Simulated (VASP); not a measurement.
## Gap of NiS2 (Vaesite), level by level

How does the gap of NiS2 (Vaesite) depend on the functional? The levels: LDA, PBEsol, r2SCAN, TB-mBJ, TPSS, LAK and HSE06. The start is a cell from a database of measured crystal structures.

Program: VASP 6.6.1. Level of theory: LDA, spin-polarised from a ferromagnetic start; plane waves and PAW (Ni, S), in the first sound run; inputs show where later runs differ. Results are calculated unless marked as measured.

## (1) The structure

It takes space group Pa-3 (No. 205, cubic). The conventional cell has a = 5.687 Å, b = 5.687 Å, c = 5.687 Å, α = 90.00°, β = 90.00°, γ = 90.00°. Ni has 6 S at 2.40 Å nearest. S has 1 S at 2.06 Å and 3 Ni at 2.40 Å nearest. Farther neighbours and most contacts between anions are not listed.

As a file:

```xyz
12
Lattice="5.6873 0.0000 0.0000 0.0000 5.6873 0.0000 0.0000 0.0000 5.6873" Properties=species:S:1:pos:R:3 pbc="T T T"
Ni    0.0000    0.0000    0.0000
Ni    2.8436    0.0000    2.8436
Ni    2.8436    2.8436    0.0000
Ni    0.0000    2.8436    2.8436
S     2.2493    2.2493    2.2493
S     0.5943    3.4380    5.0930
S     5.0930    0.5943    3.4380
S     3.4380    5.0930    0.5943
S     3.4380    3.4380    3.4380
S     5.0930    2.2493    0.5943
S     0.5943    5.0930    2.2493
S     2.2493    0.5943    5.0930
```

## (2) Bands with LDA

Levels along the symmetry lines show where the bands peak and cross; KPOINTS_OPT computes them in the converged potential. LDA, the lowest rung, knows the local density alone.

INCAR reads:

```
SYSTEM = NiS2
PREC = Accurate
ENCUT = 400
EDIFF = 1E-06
NELM = 100
ISMEAR = 0
SIGMA = 0.02
LREAL = .FALSE.
ALGO = Normal
GGA = CA
NBANDS = 81
ISPIN = 2
MAGMOM = 1 1 1 1 0 0 0 0 0 0 0 0
LASPH = .TRUE.
LMAXMIX = 4
LORBIT = 11
LWAVE = .FALSE.
LCHARG = .FALSE.
KPAR = 2
NCORE = 4
```

POSCAR reads:

```
NiS2
1.0
    5.6873000000      0.0000000000      0.0000000000
    0.0000000000      5.6873000000      0.0000000000
    0.0000000000      0.0000000000      5.6873000000
Ni S
4 8
Direct
    0.0000000000      0.0000000000      0.0000000000
    0.5000000000      0.0000000000      0.5000000000
    0.5000000000      0.5000000000      0.0000000000
    0.0000000000      0.5000000000      0.5000000000
    0.3955000000      0.3955000000      0.3955000000
    0.1045000000      0.6045000000      0.8955000000
    0.8955000000      0.1045000000      0.6045000000
    0.6045000000      0.8955000000      0.1045000000
    0.6045000000      0.6045000000      0.6045000000
    0.8955000000      0.3955000000      0.1045000000
    0.1045000000      0.8955000000      0.3955000000
    0.3955000000      0.1045000000      0.8955000000
```

KPOINTS reads:

```
Automatic mesh
0
Gamma
3 3 3
0 0 0
```

KPOINTS_OPT reads:

```
Line mode
12
Line-mode
Reciprocal
  0.00000000   0.00000000   0.00000000 GAMMA
  0.00000000   0.50000000   0.00000000 X

  0.00000000   0.50000000   0.00000000 X
  0.50000000   0.50000000   0.00000000 M

  0.50000000   0.50000000   0.00000000 M
  0.00000000   0.00000000   0.00000000 GAMMA

  0.00000000   0.00000000   0.00000000 GAMMA
  0.50000000   0.50000000   0.50000000 R

  0.50000000   0.50000000   0.50000000 R
  0.00000000   0.50000000   0.00000000 X

  0.50000000   0.50000000   0.00000000 M
  0.50000000   0.50000000   0.50000000 R
```

Potentials, in the order of the species: Ni and S (PBE family, release 64).

The run is started by

```console
$ mpirun -np 8 vasp_std
```

Output:

```text
[banner, memory and clock lines left out]
running    8 mpi-ranks, on    1 nodes
 distrk:  each k-point on    4 cores,    2 groups
 distr:  one band on    4 cores,    1 groups

 POSCAR found type information on POSCAR NiS
 POSCAR found :  2 types and      12 ions
|                                                                             |
|               ----> ADVICE to this user running VASP <----                  |
|                                                                             |
|     You enforced a specific xc type in the INCAR file but a different       |
|     [... a line on the potential file left out ...]
|     I HOPE YOU KNOW WHAT YOU ARE DOING!                                     |
|                                                                             |

 LDA part: xc-table for (Slater(with rela. corr.)+CA(PZ))
 , standard interpolation
 POSCAR, INCAR and KPOINTS ok, starting setup
 FFT: planning ... GRIDC
 FFT: planning ... GRID_SOFT
 FFT: planning ... GRID
 WAVECAR not read
 entering main loop
       N       E                     dE             d eps       ncg     rms          rms(c)
DAV:   1     0.658049357129E+03    0.65805E+03   -0.28979E+04  1296   0.934E+02
DAV:   2     0.186051556783E+02   -0.63944E+03   -0.58240E+03  1312   0.262E+02
DAV:   3    -0.685981894620E+02   -0.87203E+02   -0.81300E+02  1495   0.102E+02
DAV:   4    -0.728654815018E+02   -0.42673E+01   -0.41994E+01  1568   0.237E+01
DAV:   5    -0.729871763822E+02   -0.12169E+00   -0.12147E+00  1592   0.408E+00    0.377E+01
DAV:   6    -0.866995189128E+02   -0.13712E+02   -0.63786E+01  1776   0.891E+01    0.485E+01
DAV:   7    -0.679790829534E+02    0.18720E+02   -0.28472E+01  1664   0.758E+01    0.151E+01
DAV:   8    -0.682227420369E+02   -0.24366E+00   -0.42053E+00  1832   0.187E+01    0.839E+00
DAV:   9    -0.679036259735E+02    0.31912E+00   -0.10188E+00  1822   0.897E+00    0.229E+00
DAV:  10    -0.679112089791E+02   -0.75830E-02   -0.68268E-02  1944   0.106E+00    0.818E-01
DAV:  11    -0.679091494738E+02    0.20595E-02   -0.11908E-02  1606   0.779E-01    0.451E-01
DAV:  12    -0.679091524595E+02   -0.29858E-05   -0.13635E-03  1856   0.236E-01    0.183E-01
DAV:  13    -0.679090891457E+02    0.63314E-04   -0.30600E-04  1726   0.119E-01    0.885E-02
DAV:  14    -0.679090845856E+02    0.45601E-05   -0.33745E-05  1824   0.400E-02    0.425E-02
DAV:  15    -0.679090780430E+02    0.65426E-05   -0.12073E-05  1815   0.272E-02    0.177E-02
DAV:  16    -0.679090786925E+02   -0.64949E-06   -0.59691E-06  1216   0.107E-02
   1 F= -.67909079E+02 E0= -.67906662E+02  d E =-.483422E-02  mag=    -0.6674
 Start KPOINTS_OPT (optional k-point list driver)
k-point batch [1-4\72]
       N       E                     dE             ncg
DAV:   1     0.364468720821E+04    0.29537E+04     1296
DAV:   2     0.108677533787E+04   -0.25579E+04     1320
DAV:   3     0.727530214559E+03   -0.35925E+03     1472
DAV:   4     0.710799080053E+03   -0.16731E+02     1552
DAV:   5     0.710390171123E+03   -0.40891E+00     1664
DAV:   6     0.710376150109E+03   -0.14021E-01     1592
DAV:   7     0.710375106495E+03   -0.10436E-02     1888
DAV:   8     0.710375096260E+03   -0.10235E-04     1544
DAV:   9     0.710375095938E+03   -0.32237E-06     1112
[...]
k-point batch [69-72\72]
       N       E                     dE             ncg
DAV:   1     0.364771586622E+04   -0.47829E+04     1296
DAV:   2     0.113672400966E+04   -0.25110E+04     1328
DAV:   3     0.770190277096E+03   -0.36653E+03     1456
DAV:   4     0.751994099087E+03   -0.18196E+02     1512
DAV:   5     0.751554581004E+03   -0.43952E+00     1720
DAV:   6     0.751542181512E+03   -0.12399E-01     1572
DAV:   7     0.751541331784E+03   -0.84973E-03     1936
DAV:   8     0.751541329174E+03   -0.26096E-05     1484
DAV:   9     0.751541329116E+03   -0.57687E-07     1048
```

The job ended after 61 s (8 MPI ranks of Intel Xeon 6975P-C (Granite Rapids), shared host; peak memory 1.5 GiB).

The logs omit lines about the potential files and the build; timing stands in the text.

From OUTCAR (step 2):

```text
ion  position               nearest neighbor table
   1  0.000  0.000  0.000-   6 2.40   7 2.40   8 2.40  10 2.40  11 2.40  12 2.40
   2  0.500  0.000  0.500-   5 2.40   7 2.40   8 2.40   9 2.40  11 2.40  12 2.40
   3  0.500  0.500  0.000-   5 2.40   6 2.40   8 2.40   9 2.40  10 2.40  12 2.40
   4  0.000  0.500  0.500-   5 2.40   6 2.40   7 2.40   9 2.40  10 2.40  11 2.40
   5  0.395  0.395  0.395-   9 2.06   3 2.40   4 2.40   2 2.40
   6  0.105  0.605  0.895-  10 2.06   3 2.40   4 2.40   1 2.40
   7  0.895  0.105  0.605-  11 2.06   2 2.40   4 2.40   1 2.40
   8  0.605  0.895  0.105-  12 2.06   2 2.40   3 2.40   1 2.40
   9  0.605  0.605  0.605-   5 2.06   3 2.40   4 2.40   2 2.40
  10  0.895  0.395  0.105-   6 2.06   3 2.40   4 2.40   1 2.40
  11  0.105  0.895  0.395-   7 2.06   2 2.40   4 2.40   1 2.40
  12  0.395  0.105  0.895-   8 2.06   2 2.40   3 2.40   1 2.40

  LATTYP: Found a simple cubic cell.
 ALAT       =     5.6873000000

 Subroutine GETGRP returns: Found 24 space group operations
 (whereof  6 operations were pure point group operations)

The static configuration has the point symmetry S_6 .
 The point group associated with its full space group is T_h .

 Found      4 irreducible k-points:

   k-points           NKPTS =      4   k-points in BZ     NKDIM =      4   number of bands    NBANDS=     81

   dimension x,y,z NGX =    40 NGY =   40 NGZ =   40
   dimension x,y,z NGXF=    80 NGYF=   80 NGZF=   80

   ENCUT  =  400.0 eV  29.40 Ry    5.42 a.u.   9.27  9.27  9.27*2*pi/ulx,y,z

   NELECT =      88.0000    total number of electrons

 k-points in reciprocal lattice and weights: Automatic mesh
   0.00000000  0.00000000  0.00000000       0.037
   0.33333333  0.00000000  0.00000000       0.222
   0.33333333  0.33333333  0.00000000       0.444
   0.33333333  0.33333333  0.33333333       0.296

 average (electrostatic) potential at core
       1 -83.5288       2 -83.5288       3 -83.5288       4 -83.5288       5 -85.3772
       6 -85.3772       7 -85.3772       8 -85.3772       9 -85.3772      10 -85.3772
      11 -85.3772      12 -85.3772

 E-fermi :   7.2126

 spin component 1
 k-point     1 :       0.0000    0.0000    0.0000
  band No.  band energies     occupation
    ...
     39       5.6342      1.00000
     40       5.7099      1.00000
     41       6.8077      1.00000
     42       6.8077      1.00000
     43       6.8077      1.00000
     44       8.4919      0.00000
     45       8.4919      0.00000
     46       8.4919      0.00000
     47       8.5111      0.00000
     48       9.0508      0.00000
    ...

 k-point     2 :       0.3333    0.0000    0.0000
  band No.  band energies     occupation
    ...
     39       5.7423      1.00000
     40       5.7529      1.00000
     41       6.7226      1.00000
     42       6.9653      1.00000
     43       6.9696      1.00000
     44       7.5567      0.00000
     45       7.9164      0.00000
     46       7.9830      0.00000
     47       8.4895      0.00000
     48       8.7835      0.00000
    ...

 k-point     3 :       0.3333    0.3333    0.0000
  band No.  band energies     occupation
    ...
     40       5.7869      1.00000
     41       6.7993      1.00000
     42       6.8127      1.00000
     43       7.1900      0.94515
     44       7.2055      0.69395
     45       7.6565      0.00000
     46       7.6905      0.00000
     47       7.9284      0.00000
     48       8.0292      0.00000
     49       9.4107      0.00000
    ...

 k-point     4 :       0.3333    0.3333    0.3333
  band No.  band energies     occupation
    ...
     41       6.6014      1.00000
     42       7.1162      1.00000
     43       7.1162      1.00000
     44       7.1681      0.99917
     45       7.2275      0.14609
     46       7.2275      0.14608
     47       7.7180      0.00000
     48       7.7180      0.00000
     49       9.4358      0.00000
     50       9.6457      0.00000
    ...

 spin component 2
 k-point     1 :       0.0000    0.0000    0.0000
  band No.  band energies     occupation
    ...
     39       5.5491      1.00000
     40       5.6267      1.00000
     41       6.7004      1.00000
     42       6.7004      1.00000
     43       6.7004      1.00000
     44       8.4079      0.00000
     45       8.4079      0.00000
     46       8.4079      0.00000
     47       8.4974      0.00000
     48       8.9632      0.00000
    ...

 k-point     2 :       0.3333    0.0000    0.0000
  band No.  band energies     occupation
    ...
     39       5.6620      1.00000
     40       5.6708      1.00000
     41       6.6071      1.00000
     42       6.8610      1.00000
     43       6.8630      1.00000
     44       7.4529      0.00000
     45       7.8351      0.00000
     46       7.8935      0.00000
     47       8.4092      0.00000
     48       8.7048      0.00000
    ...

  Total      -12.0061505    -12.0061505    -12.0061505      0.0000000     -0.0000000      0.0000000
  in kB     -104.5673137   -104.5673137   -104.5673137      0.0000000     -0.0000000      0.0000000
  external PRESSURE =    -104.5673137 kB  Pullay stress =       0.0000000 kB

  energy-cutoff  :      400.00
  volume of cell :      183.96
      direct lattice vectors                 reciprocal lattice vectors
     5.687300000  0.000000000  0.000000000     0.175830359  0.000000000  0.000000000
     0.000000000  5.687300000  0.000000000     0.000000000  0.175830359  0.000000000
     0.000000000  0.000000000  5.687300000     0.000000000  0.000000000  0.175830359

 POSITION                                       TOTAL-FORCE (eV/Angst)
 -----------------------------------------------------------------------------------
      0.00000      0.00000      0.00000         0.000000      0.000000     -0.000000
      2.84365      0.00000      2.84365         0.000000      0.000000     -0.000000
      2.84365      2.84365      0.00000         0.000000      0.000000     -0.000000
      0.00000      2.84365      2.84365         0.000000      0.000000     -0.000000
      2.24933      2.24933      2.24933        -0.304928     -0.304928     -0.304928
      0.59432      3.43797      5.09298         0.304928      0.304928     -0.304928
      5.09298      0.59432      3.43797        -0.304928      0.304928      0.304928
      3.43797      5.09298      0.59432         0.304928     -0.304928      0.304928
      3.43797      3.43797      3.43797         0.304928      0.304928      0.304928
      5.09298      2.24933      0.59432        -0.304928     -0.304928      0.304928
      0.59432      5.09298      2.24933         0.304928     -0.304928     -0.304928
      2.24933      0.59432      5.09298        -0.304928      0.304928     -0.304928
 -----------------------------------------------------------------------------------
    total drift:                                0.000000      0.000000     -0.000000

  FREE ENERGIE OF THE ION-ELECTRON SYSTEM (eV)
  ---------------------------------------------------
  free  energy   TOTEN  =       -67.9090786925 eV

  energy  without entropy=      -67.9042444726  energy(sigma->0) =      -67.90666158

 total charge
# of ion       s       p       d       tot
------------------------------------------
    1        0.388   0.445   8.387   9.220
    2        0.388   0.445   8.387   9.220
    3        0.388   0.445   8.387   9.220
    4        0.388   0.445   8.387   9.220
    5        1.356   2.231   0.000   3.587
    6        1.356   2.231   0.000   3.587
    7        1.356   2.231   0.000   3.587
    8        1.356   2.231   0.000   3.587
    9        1.356   2.231   0.000   3.587
   10        1.356   2.231   0.000   3.587
   11        1.356   2.231   0.000   3.587
   12        1.356   2.231   0.000   3.587
--------------------------------------------------
tot         12.401  19.625  33.548  65.574

 magnetization (x)
# of ion       s       p       d       tot
------------------------------------------
    1       -0.000  -0.001  -0.120  -0.121
    2       -0.000  -0.001  -0.120  -0.121
    3       -0.000  -0.001  -0.120  -0.121
    4       -0.000  -0.001  -0.120  -0.121
    5       -0.002  -0.012   0.000  -0.014
    6       -0.002  -0.012   0.000  -0.014
    7       -0.002  -0.012   0.000  -0.014
    8       -0.002  -0.012   0.000  -0.014
    9       -0.002  -0.012   0.000  -0.014
   10       -0.002  -0.012   0.000  -0.014
   11       -0.002  -0.012   0.000  -0.014
   12       -0.002  -0.012   0.000  -0.014
--------------------------------------------------
tot         -0.014  -0.105  -0.479  -0.598

[... 2 further parts left out ...]
```

The magnetic state follows from one typed start and may not be the lowest. Experiment finds antiferromagnetic order in this phase (below 38 K, arxiv:1508.05020), so this ferromagnetic run describes another state. The k-mesh is coarse for a metal. The PAW data sets were made with PBE, though LDA sets exist; this is a small mismatch. At this level the cell is under a tension of 10.5 GPa, so at these settings it is away from equilibrium.

Numbers from this step:

* SCF cycles: 16
* electrons: 88
* bands: 81
* irreducible k-points: 4
* symmetry operations: 24
* free energy (TOTEN): -67.9091 eV
* energy at zero smearing: -67.9067 eV
* Fermi energy: 7.213 eV
* pressure: -10.46 GPa
* moment of the cell, from the last line of the log: -0.6674 μB
* metallic: yes

Spin up. The electronic bands at the labelled points (eV, zero at the Fermi level; # counts the bands kept):

| point | #32 | #33 | #34 | #35 | #36 | #37 | #38 | #39 |
| --- | --- | --- | --- | --- | --- | --- | --- | --- |
| Γ | -1.50 | -0.40 | -0.40 | -0.40 | 1.28 | 1.28 | 1.28 | 1.30 |
| 0.45 of the way | -1.48 | -0.46 | -0.37 | -0.37 | 0.89 | 0.96 | 1.03 | 1.26 |
| X | -1.42 | -0.32 | -0.32 | 0.10 | 0.10 | 0.35 | 0.35 | 1.38 |
| 0.45 of the way | -1.44 | -0.38 | -0.38 | 0.00 | 0.00 | 0.33 | 0.33 | 0.85 |
| M | -1.31 | -0.26 | -0.26 | -0.26 | -0.26 | 0.29 | 0.29 | 0.29 |
| 0.45 of the way | -1.45 | -0.45 | -0.42 | -0.16 | 0.35 | 0.64 | 0.67 | 0.93 |
| Γ | -1.50 | -0.40 | -0.40 | -0.40 | 1.28 | 1.28 | 1.28 | 1.30 |
| 0.45 of the way | -1.45 | -0.52 | -0.27 | -0.27 | 0.48 | 0.63 | 0.63 | 0.93 |
| R | -1.63 | -0.67 | -0.67 | -0.67 | -0.67 | 0.11 | 0.11 | 0.11 |
| 0.45 of the way | -1.39 | -0.43 | -0.43 | -0.06 | -0.06 | 0.17 | 0.17 | 0.50 |
| X | -1.42 | -0.32 | -0.32 | 0.10 | 0.10 | 0.35 | 0.35 | 1.38 |
| jump to M | -1.31 | -0.26 | -0.26 | -0.26 | -0.26 | 0.29 | 0.29 | 0.29 |
| 0.55 of the way | -1.50 | -0.43 | -0.43 | -0.43 | -0.43 | 0.21 | 0.21 | 0.21 |
| R | -1.63 | -0.67 | -0.67 | -0.67 | -0.67 | 0.11 | 0.11 | 0.11 |

Of the projections kept (Ni, S), the largest for each band there; the rest of the weight can lie on other orbitals:

| point | #32 | #33 | #34 | #35 | #36 | #37 | #38 | #39 |
| --- | --- | --- | --- | --- | --- | --- | --- | --- |
| Γ | Ni 1.00 | Ni 0.88 | Ni 0.88 | Ni 0.88 | Ni 0.63 | Ni 0.63 | Ni 0.63 | S 0.99 |
| X | Ni 0.96 | Ni 0.81 | Ni 0.81 | Ni 0.78 | Ni 0.78 | Ni 0.68 | Ni 0.68 | S 0.51 |
| M | Ni 0.81 | Ni 0.77 | Ni 0.77 | Ni 0.77 | Ni 0.77 | Ni 0.69 | Ni 0.69 | Ni 0.69 |
| Γ | Ni 1.00 | Ni 0.88 | Ni 0.88 | Ni 0.88 | Ni 0.63 | Ni 0.63 | Ni 0.63 | S 0.99 |
| R | Ni 1.00 | Ni 0.91 | Ni 0.91 | Ni 0.91 | Ni 0.91 | Ni 0.78 | Ni 0.78 | Ni 0.78 |
| X | Ni 0.96 | Ni 0.80 | Ni 0.80 | Ni 0.78 | Ni 0.78 | Ni 0.68 | Ni 0.68 | S 0.51 |

Spin down. Electronic bands along the path, in eV, zero at the Fermi level; # counts the bands kept:

| point | #33 | #34 | #35 | #36 | #37 | #38 | #39 | #40 |
| --- | --- | --- | --- | --- | --- | --- | --- | --- |
| Γ | -0.51 | -0.51 | -0.51 | 1.20 | 1.20 | 1.20 | 1.28 | 1.75 |
| 0.45 of the way | -0.57 | -0.48 | -0.47 | 0.81 | 0.86 | 0.95 | 1.18 | 1.63 |
| X | -0.44 | -0.44 | 0.01 | 0.01 | 0.25 | 0.25 | 1.30 | 1.30 |
| 0.45 of the way | -0.50 | -0.50 | -0.09 | -0.09 | 0.23 | 0.23 | 0.77 | 0.77 |
| M | -0.38 | -0.38 | -0.38 | -0.38 | 0.19 | 0.19 | 0.19 | 0.19 |
| 0.45 of the way | -0.57 | -0.54 | -0.27 | 0.25 | 0.56 | 0.58 | 0.85 | 0.96 |
| Γ | -0.51 | -0.51 | -0.51 | 1.20 | 1.20 | 1.20 | 1.28 | 1.75 |
| 0.45 of the way | -0.64 | -0.38 | -0.38 | 0.40 | 0.53 | 0.53 | 0.84 | 0.84 |
| R | -0.81 | -0.81 | -0.81 | -0.81 | -0.01 | -0.01 | -0.01 | -0.01 |
| 0.45 of the way | -0.56 | -0.56 | -0.17 | -0.17 | 0.07 | 0.07 | 0.41 | 0.41 |
| X | -0.44 | -0.44 | 0.01 | 0.01 | 0.25 | 0.25 | 1.30 | 1.30 |
| jump to M | -0.38 | -0.38 | -0.38 | -0.38 | 0.19 | 0.19 | 0.19 | 0.19 |
| 0.55 of the way | -0.56 | -0.56 | -0.56 | -0.56 | 0.11 | 0.11 | 0.11 | 0.11 |
| R | -0.81 | -0.81 | -0.81 | -0.81 | -0.01 | -0.01 | -0.01 | -0.01 |

Of the projections kept (Ni, S), the largest for each band there; the rest of the weight can lie on other orbitals:

| point | #33 | #34 | #35 | #36 | #37 | #38 | #39 | #40 |
| --- | --- | --- | --- | --- | --- | --- | --- | --- |
| Γ | Ni 0.88 | Ni 0.88 | Ni 0.88 | Ni 0.63 | Ni 0.63 | Ni 0.63 | S 0.99 | S 0.51 |
| X | Ni 0.80 | Ni 0.80 | Ni 0.78 | Ni 0.78 | Ni 0.67 | Ni 0.67 | S 0.52 | S 0.52 |
| M | Ni 0.76 | Ni 0.76 | Ni 0.76 | Ni 0.76 | Ni 0.67 | Ni 0.67 | Ni 0.67 | Ni 0.67 |
| Γ | Ni 0.88 | Ni 0.88 | Ni 0.88 | Ni 0.63 | Ni 0.63 | Ni 0.62 | S 0.99 | S 0.51 |
| R | Ni 0.91 | Ni 0.91 | Ni 0.91 | Ni 0.91 | Ni 0.77 | Ni 0.77 | Ni 0.77 | Ni 0.77 |
| X | Ni 0.80 | Ni 0.80 | Ni 0.78 | Ni 0.78 | Ni 0.67 | Ni 0.67 | S 0.52 | S 0.52 |

Spin moment in the PAW sphere by atom:

| atom | spin moment in the PAW sphere (μB) |
| --- | --- |
| Ni1 | -0.121 |
| Ni2 | -0.121 |
| Ni3 | -0.121 |
| Ni4 | -0.121 |
| S5 | -0.014 |
| S6 | -0.014 |
| S7 | -0.014 |
| S8 | -0.014 |
| S9 | -0.014 |
| S10 | -0.014 |
| S11 | -0.014 |
| S12 | -0.014 |

Force by atom:

| atom | x (eV/Å) | y (eV/Å) | z (eV/Å) | size |
| --- | --- | --- | --- | --- |
| Ni1 | 0.000 | 0.000 | 0.000 | 0.000 |
| Ni2 | 0.000 | 0.000 | 0.000 | 0.000 |
| Ni3 | 0.000 | 0.000 | 0.000 | 0.000 |
| Ni4 | 0.000 | 0.000 | 0.000 | 0.000 |
| S5 | -0.305 | -0.305 | -0.305 | 0.528 |
| S6 | 0.305 | 0.305 | -0.305 | 0.528 |
| S7 | -0.305 | 0.305 | 0.305 | 0.528 |
| S8 | 0.305 | -0.305 | 0.305 | 0.528 |
| S9 | 0.305 | 0.305 | 0.305 | 0.528 |
| S10 | -0.305 | -0.305 | 0.305 | 0.528 |
| S11 | 0.305 | -0.305 | -0.305 | 0.528 |
| S12 | -0.305 | 0.305 | -0.305 | 0.528 |

There is no gap at this level.

[end of part 1 of 5]

[Lines on the potential files, build, host, timing and source positions are cut from VASP's logs without a mark.]

[Logs are printed without paths, hosts, clocks, repeated set-up lines and the standing remarks that a program may print on its own settings, such as how far it seeks lower states.]

[Hosts, paths, dates, database ids (printed as entryN), source tags and the programs' standing remarks are cut or masked in the printed files.]

[A measured line is paired with the nearest computed mode of its activity, which favours agreement.]

[In band tables of VASP the shares of atoms and orbitals are scaled to a sum of 1 inside the atoms' spheres.]
